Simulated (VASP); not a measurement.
# In2Bi (P1) in VASP: notebook

Runs on In2Bi. Level: PBEsol. Tasks: single point.

All numbers are computed with VASP 6.6.1; they aren't measurements. Logs are shortened: lines on timing, memory, paths and dates and some standing lists are left out, and cuts for length are marked.

## 1. The cell of the first run

The typed cell holds 3 atoms: a = 5.482 Å, b = 5.482 Å, c = 3.354 Å, α = 90.00°, β = 90.00°, γ = 120.00°.

## 2. Single point, PBEsol

INCAR reads:

```
PREC = Accurate
ENCUT = 520
EDIFF = 1E-6
ISMEAR = 1
SIGMA = 0.05
LREAL = False
LASPH = True
NELM = 100
ALGO = Normal
ISIF = 2
LWAVE = False
LCHARG = True
GGA = PS
LELF = True
LVHAR = True
NBANDS = 28
```

KPOINTS reads:

```
regular mesh
0
Gamma
  4 4 6
```

POSCAR reads:

```
In2Bi
1.0
    5.4821700000      0.0000000000      0.0000000000
   -2.7410800000      4.7477000000      0.0000000000
    0.0000000000      0.0000000000      3.3539200000
In Bi
2 1
Direct
    0.0012900000      0.0043900000      0.5025000000
    0.3437200000      0.6705100000      0.0027100000
    0.6645000000      0.3391300000      0.5061392071
```

Potentials or basis: VASP PAW PBE potentials, release 64 (In_d, Bi_d).

Run with:

```bash
$ cat potpaw_PBE.64/In_d/POTCAR potpaw_PBE.64/Bi_d/POTCAR > POTCAR
$ mpirun -np 1 vasp_std > vasp.out
```

OUTCAR:

```text
PREC = Accurate
   ENCUT = 520
   EDIFF = 1E-6
   ISMEAR = 1
   LREAL = False
   LASPH = True
   NELM = 100
   ISIF = 2
   GGA = PS

 ion  position               nearest neighbor table
   1  0.001  0.004  0.502-   3 3.15   3 3.16   3 3.19   2 3.54   2 3.54   2 3.58   2 3.58   2 3.62
                             2 3.62
   2  0.344  0.671  0.003-   3 3.52   3 3.53   1 3.54   1 3.54   1 3.58   1 3.58   3 3.59   3 3.60
                             1 3.62   1 3.62   3 3.63   3 3.64
   3  0.664  0.339  0.506-   1 3.15   1 3.16   1 3.19   2 3.52   2 3.53   2 3.59   2 3.60   2 3.63
                             2 3.64

  LATTYP: Found a hexagonal cell.
 ALAT       =     5.4821700000
 C/A-ratio  =     0.6117869384

  Lattice vectors:

 A1 = (   5.4821700000,   0.0000000000,   0.0000000000)
 A2 = (  -2.7410800000,   4.7477000000,   0.0000000000)
 A3 = (   0.0000000000,   0.0000000000,   3.3539200000)

Analysis of symmetry for initial positions (statically):
=====================================================================
 Subroutine PRICEL returns:
 Original cell was already a primitive cell.

 Routine SETGRP: Setting up the symmetry group for a
 hexagonal supercell.

 Subroutine GETGRP returns: Found  1 space group operations
 (whereof  1 operations were pure point group operations)
 out of a pool of 24 trial point group operations.

The static configuration has the point symmetry C_1 .

Analysis of symmetry for dynamics (positions and initial velocities):
=====================================================================
 Subroutine PRICEL returns:
 Original cell was already a primitive cell.

 Routine SETGRP: Setting up the symmetry group for a
 hexagonal supercell.

 Subroutine GETGRP returns: Found  1 space group operations
 (whereof  1 operations were pure point group operations)
 out of a pool of 24 trial point group operations.

The dynamic configuration has the point symmetry C_1 .

 Subroutine INISYM returns: Found  1 space group operations
 (whereof  1 operations are pure point group operations),
 and found     1 'primitive' translations

----------------------------------------------------------------------------------------

                                     Primitive cell

  volume of cell :      87.2948

  direct lattice vectors                    reciprocal lattice vectors
     5.482170000  0.000000000  0.000000000     0.182409520  0.105313960  0.000000000
    -2.741080000  4.747700000  0.000000000     0.000000000  0.210628304  0.000000000
     0.000000000  0.000000000  3.353920000     0.000000000  0.000000000  0.298158573

  length of vectors
     5.482170000  5.482168810  3.353920000     0.210628258  0.210628304  0.298158573

  position of ions in fractional coordinates (direct lattice)
     0.001290000  0.004390000  0.502500000
     0.343720000  0.670510000  0.002710000
     0.664500000  0.339130000  0.506139207

  ion indices of the primitive-cell ions
   primitive index   ion index
                 1           1
                 2           2
                 3           3

----------------------------------------------------------------------------------------

 KPOINTS: regular mesh

Automatic generation of k-mesh.
 Grid dimensions read from file:
 generate k-points for:    4    4    6

 Generating k-lattice:

  Cartesian coordinates                     Fractional coordinates (reciprocal lattice)
     0.045602380  0.026328490  0.000000000     0.250000000  0.000000000  0.000000000
     0.000000000  0.052657076  0.000000000     0.000000000  0.250000000  0.000000000
     0.000000000  0.000000000  0.049693095     0.000000000  0.000000000  0.166666667

  Length of vectors
     0.052657065  0.052657076  0.049693095

  Shift w.r.t. Gamma in fractional coordinates (k-lattice)
     0.000000000  0.000000000  0.000000000

 Subroutine IBZKPT returns following result:
 ===========================================

 Found     52 irreducible k-points:

 Following reciprocal coordinates:
            Coordinates               Weight
  0.000000  0.000000  0.000000      1.000000
  0.250000 -0.000000  0.000000      2.000000
  0.000000  0.250000  0.000000      2.000000
 -0.250000  0.250000  0.000000      2.000000
  0.500000 -0.000000  0.000000      1.000000
  0.000000  0.500000  0.000000      1.000000
[... 16 lines left out ...]
  0.500000  0.250000  0.166667      2.000000
 -0.250000 -0.250000  0.166667      2.000000
 [... further k-points ...]
   k-points           NKPTS =     52   k-points in BZ     NKDIM =     52   number of bands    NBANDS=     28
   number of dos      NEDOS =    301   number of ions     NIONS =      3
   total plane-waves  NPLWV =  49392
   dimension x,y,z NGX =    42 NGY =   42 NGZ =   28
   dimension x,y,z NGXF=    84 NGYF=   84 NGZF=   56
   ions per type =               2   1
   NGX,Y,Z   is equivalent  to a cutoff of  12.74, 12.74, 13.88 a.u.
   NGXF,Y,Z  is equivalent  to a cutoff of  25.47, 25.47, 27.76 a.u.
 SYSTEM =  unknown system
   PREC   = accura    normal or accurate (medium, high low for compatibility)
   ISTART =      0    job   : 0-new  1-cont  2-samecut
   ICHARG =      2    charge: 1-file 2-atom 10-const
   ISPIN  =      1    spin polarized calculation?
   LNONCOLLINEAR =      F non collinear calculations
   LSORBIT =      F    spin-orbit coupling
   LASPH  =      T    aspherical Exc in radial PAW
   ENCUT  =  520.0 eV  38.22 Ry    6.18 a.u.  10.19 10.19  6.24*2*pi/ulx,y,z
   NELM   =    100;   NELMIN=  2; NELMDL= -5     # of ELM steps
   EDIFF  = 0.1E-05   stopping-criterion for ELM
   LREAL  =      F    real-space projection
   EDIFFG = 0.1E-04   stopping-criterion for IOM
   NSW    =      0    number of steps for IOM
   IBRION =     -1    ionic relax: 0-MD 1-quasi-New 2-CG
   NFREE  =      0    steps in history (QN), initial steepest desc. (CG)
   ISIF   =      2    stress and relaxation
   ISYM   =      2    0-nonsym 1-usesym 2-fastsym
   POTIM  = 0.5000    time-step for ionic-motion
   TEBEG  =    0.0;   TEEND  =   0.0 temperature during run
   PSTRESS=    0.0 pullay stress
   NELECT =      41.0000    total number of electrons
   NUPDOWN=      -1.0000    fix difference up-down
   EMIN   =  10.00;   EMAX   =-10.00  energy-range for DOS
   EFERMI =   0.00;   METHOD = LEGACY
   ISMEAR =     1;   SIGMA  =   0.05  broadening in eV -4-tet -1-fermi 0-gaus
   EFERMI_NEDOS =   21; number of points for ismear=-14 and -15
   IALGO  =     38    algorithm
   IMIX   =      4    mixing-type and parameters
     AMIX     =   0.40;   BMIX     =  1.00
     AMIX_MAG =   1.60;   BMIX_MAG =  1.00
  volume/ion in A,a.u.               =      29.10       196.36
  Fermi-wavevector in a.u.,A,eV,Ry     =   1.272545  2.404762 22.032892  1.619372
  Thomas-Fermi vector in A             =   2.405418
   LORBIT       =      0    0 simple, 1 ext, 2 COOP (PROOUT), +10 PAW based schemes
   GGA     = PS    functional components
   LHFCALC =     F    Hartree Fock is set to
   AEXX    =    0.0000 exact exchange contribution
   IVDW    =     0    specifies the selected vdW correction
   LEPSILON=     F    determine dielectric tensor
   LRPA    =     F    only Hartree local field effects (RPA)
 non-spin polarized calculation
 Methfessel and Paxton  Order N= 1 SIGMA  =   0.05
  energy-cutoff  :      520.00
  volume of cell :       87.29
 maximum number of plane-waves:      2376
 NGX is ok and might be reduce to    42
   NGX = 21   NGY = 21   NGZ = 13

 number of electron      40.9999997 magnetization

 Free energy of the ion-electron system (eV)
  ---------------------------------------------------
  ext. energy  EPLUGINS =         0.00000000
  ---------------------------------------------------
  free energy    TOTEN  =       -10.23072534 eV

  energy without entropy =      -10.22910851  energy(sigma->0) =      -10.23018640

 E-fermi :   7.1438     XC(G=0): -10.1807

 val. band max:        7.1432551280   @ k =   0.5000   0.2500   0.3333
 cond. band min:       7.1471700794   @ k =  -0.2500   0.5000   0.3333
 fundamental gap:      0.0039149514
 Fermi energy:         7.1437843185

 k-point     1 :       0.0000    0.0000    0.0000
  band No.  band energies     occupation
      1     -15.9593      2.00000
      2     -15.7853      2.00000
      3     -15.7821      2.00000
      4     -15.7759      2.00000
      5     -15.7758      2.00000
      6      -7.5488      2.00000
[... 20 lines left out ...]
     27      15.7378      0.00000
     28      16.9346      0.00000

 k-point     2 :       0.2500   -0.0000    0.0000
  band No.  band energies     occupation
      1     -15.9590      2.00000
      2     -15.7854      2.00000
      3     -15.7822      2.00000
      4     -15.7766      2.00000
      5     -15.7757      2.00000
      6      -7.5366      2.00000
[... 20 lines left out ...]
     27      14.1705      0.00000
     28      15.7947      0.00000

 k-point     3 :       0.0000    0.2500    0.0000
  band No.  band energies     occupation
      1     -15.9590      2.00000
      2     -15.7854      2.00000
      3     -15.7822      2.00000
      4     -15.7766      2.00000
      5     -15.7757      2.00000
      6      -7.5375      2.00000
[... 20 lines left out ...]
     27      14.1720      0.00000
     28      15.8252      0.00000

 k-point     4 :      -0.2500    0.2500    0.0000
  band No.  band energies     occupation
      1     -15.9590      2.00000
      2     -15.7854      2.00000
      3     -15.7822      2.00000
      4     -15.7765      2.00000
      5     -15.7758      2.00000
      6      -7.5390      2.00000
[... 20 lines left out ...]
     27      14.1691      0.00000
     28      15.8614      0.00000

 k-point     5 :       0.5000   -0.0000    0.0000
  band No.  band energies     occupation
      1     -15.9586      2.00000
      2     -15.7855      2.00000
      3     -15.7823      2.00000
      4     -15.7774      2.00000
      5     -15.7755      2.00000
      6      -7.5260      2.00000
[... 20 lines left out ...]
     27      14.6748      0.00000
     28      15.0234      0.00000

 k-point     6 :       0.0000    0.5000    0.0000
  band No.  band energies     occupation
      1     -15.9586      2.00000
      2     -15.7854      2.00000
      3     -15.7823      2.00000
      4     -15.7773      2.00000
      5     -15.7755      2.00000
      6      -7.5279      2.00000
[... 463 lines left out ...]
      5     -15.7740      2.00000
      6      -7.4907      2.00000
[... 20 lines left out ...]
     27      13.5439      0.00000
     28      15.9658      0.00000

 k-point    22 :      -0.2500    0.5000    0.1667
  band No.  band energies     occupation
      1     -15.9036      2.00000
      2     -15.8035      2.00000
      3     -15.8002      2.00000
      4     -15.7748      2.00000
      5     -15.7741      2.00000
      6      -7.4910      2.00000
[... 20 lines left out ...]
     27      13.5949      0.00000
     28      16.0090      0.00000

 k-point    23 :       0.5000    0.2500    0.1667
  band No.  band energies     occupation
      1     -15.9036      2.00000
      2     -15.8035      2.00000
      3     -15.8002      2.00000
      4     -15.7749      2.00000
      5     -15.7740      2.00000
      6      -7.4911      2.00000
[... 20 lines left out ...]
     27      13.5691      0.00000
     28      15.9915      0.00000

 k-point    24 :      -0.2500   -0.2500    0.1667
  band No.  band energies     occupation
      1     -15.9036      2.00000
      2     -15.8035      2.00000
      3     -15.8002      2.00000
      4     -15.7750      2.00000
      5     -15.7740      2.00000
      6      -7.4906      2.00000
[... 20 lines left out ...]
     27      13.5436      0.00000
     28      15.9663      0.00000

 [... further k-points ...]

------------------------ aborting loop because EDIFF is reached ----------------------------------------

  FORCE on cell =-STRESS in cart. coord.  units (eV):
  Direction    XX          YY          ZZ          XY          YZ          ZX
  --------------------------------------------------------------------------------------
  -------------------------------------------------------------------------------------
  Total        0.1868897      0.1689331     -2.5921017     -0.1099962      0.0024485     -0.0152491
  in kB        3.4301060      3.1005357    -47.5744903     -2.0188298      0.0449382     -0.2798760
  external PRESSURE =     -13.6812829 kB  Pullay stress =       0.0000000 kB

 VOLUME and BASIS-vectors are now :
 -----------------------------------------------------------------------------
  energy-cutoff  :      520.00
  volume of cell :       87.29
      direct lattice vectors                 reciprocal lattice vectors
     5.482170000  0.000000000  0.000000000     0.182409520  0.105313960  0.000000000
    -2.741080000  4.747700000  0.000000000     0.000000000  0.210628304  0.000000000
     0.000000000  0.000000000  3.353920000     0.000000000  0.000000000  0.298158573

 POSITION                                       TOTAL-FORCE (eV/Angst)
 -----------------------------------------------------------------------------------
     -0.00496      0.02084      1.68534        -0.018345      0.016572     -0.005376
      0.04641      3.18338      0.00909        -0.102282      0.013361     -0.001144
      2.71332      1.61009      1.69755         0.120627     -0.029933      0.006520
 -----------------------------------------------------------------------------------
    total drift:                                0.000156     -0.000099      0.000189

  FREE ENERGIE OF THE ION-ELECTRON SYSTEM (eV)
  ---------------------------------------------------
  free  energy   TOTEN  =       -10.2307253361 eV

  energy  without entropy=      -10.2291085134  energy(sigma->0) =      -10.23018640
```

Run time: 2.1 min. Hardware: 1 thread of Oxide Virtual Turin-like, shared host; peak memory 0.24 GiB.

What came out:

- Free energy: -10.2307 eV
- Pressure: -1.4 GPa
- Largest force: 0.124 eV/Å

Forces on the atoms (eV/Å):
```
In  -0.018  0.017 -0.005
In  -0.102  0.013 -0.001
Bi   0.121 -0.030  0.007
```

Caveat: the PAW data sets were made with another functional, which shifts forces and pressure a little; spin-orbit coupling is left out, which moves the levels of the heavy elements.

## 3. Single point, PBEsol

INCAR reads:

```
SYSTEM = In2Bi
ALGO = Normal ; EDIFF = 1E-6
ENCUT = 520 ; GGA = PS
ISIF = 2 ; ISMEAR = 1
LASPH = .True. ; LCHARG = .True.
LELF = .True. ; LREAL = .False.
LVHAR = .True. ; LWAVE = .False.
NBANDS = 28 ; NELM = 100
PREC = Accurate ; SIGMA = 0.05
```

KPOINTS reads:

```
k-points
0
Gamma
  4 4 6
  0 0 0
```

POSCAR: that of step 2 with these lines changed.

```diff
@@ -10,2 +10,2 @@
     0.3437200000      0.6705100000      0.0027100000
-    0.6645000000      0.3391300000      0.5061392071
+    0.6645000000      0.3391300000      0.5135931715
```

Potentials or basis: VASP PAW PBE potentials, release 64 (In_d, Bi_d).

Run with:

```bash
$ cat potpaw_PBE.64/In_d/POTCAR potpaw_PBE.64/Bi_d/POTCAR > POTCAR
$ mpirun -np 1 vasp_std > vasp.out
```

Wall time 2.5 min (1 thread of Oxide Virtual Turin-like, shared host); peak memory 0.25 GiB.

The run converged. Its results:

- Free energy: -10.2311 eV
- Pressure: -1.3 GPa
- Largest force: 0.126 eV/Å

Forces on the atoms (eV/Å):
```
In  -0.019  0.017 -0.017
In  -0.102  0.013 -0.003
Bi   0.121 -0.030  0.019
```

Stress tensor (GPa, compression positive):
```
 0.37 -0.21 -0.08
-0.21  0.33  0.01
-0.08  0.01 -4.72
```

Levels at points of the mesh, in eV from the Fermi level:
| k point | band 16 | band 17 | band 18 | band 19 | band 20 | band 21 | band 22 | band 23 | band 24 | band 25 |
| --- | --- | --- | --- | --- | --- | --- | --- | --- | --- | --- |
| (0.00, 0.00, 0.00) | -12.26 | -6.17 | -3.13 | -2.77 | -2.68 | -1.22 | -1.11 | 2.70 | 6.68 | 7.60 |
| (0.50, 0.00, 0.00) | -11.81 | -7.58 | -5.26 | -4.06 | 1.17 | 1.89 | 3.07 | 3.52 | 3.84 | 4.91 |
| (0.00, 0.50, 0.00) | -11.81 | -7.63 | -5.20 | -4.05 | 1.17 | 1.87 | 3.00 | 3.54 | 3.89 | 4.89 |
| (0.50, 0.50, 0.00) | -11.80 | -7.68 | -5.12 | -4.05 | 1.16 | 1.84 | 2.92 | 3.55 | 3.97 | 4.85 |
| (0.00, 0.00, 0.50) | -10.40 | -5.68 | -2.94 | -1.13 | -0.89 | -0.85 | 0.56 | 0.89 | 1.92 | 2.00 |
| (0.50, 0.00, 0.50) | -10.12 | -4.64 | -4.42 | -3.40 | -1.65 | -1.51 | -0.93 | 1.25 | 3.44 | 5.26 |
| (0.00, 0.50, 0.50) | -10.12 | -4.66 | -4.37 | -3.50 | -1.67 | -1.45 | -0.88 | 1.27 | 3.44 | 5.23 |
| (0.50, 0.50, 0.50) | -10.11 | -4.67 | -4.29 | -3.64 | -1.60 | -1.50 | -0.80 | 1.28 | 3.45 | 5.17 |

Caveat: the PAW data sets were made with another functional, which shifts forces and pressure a little; spin-orbit coupling is left out, which moves the levels of the heavy elements.

(Part 1 of 2 ends here.)
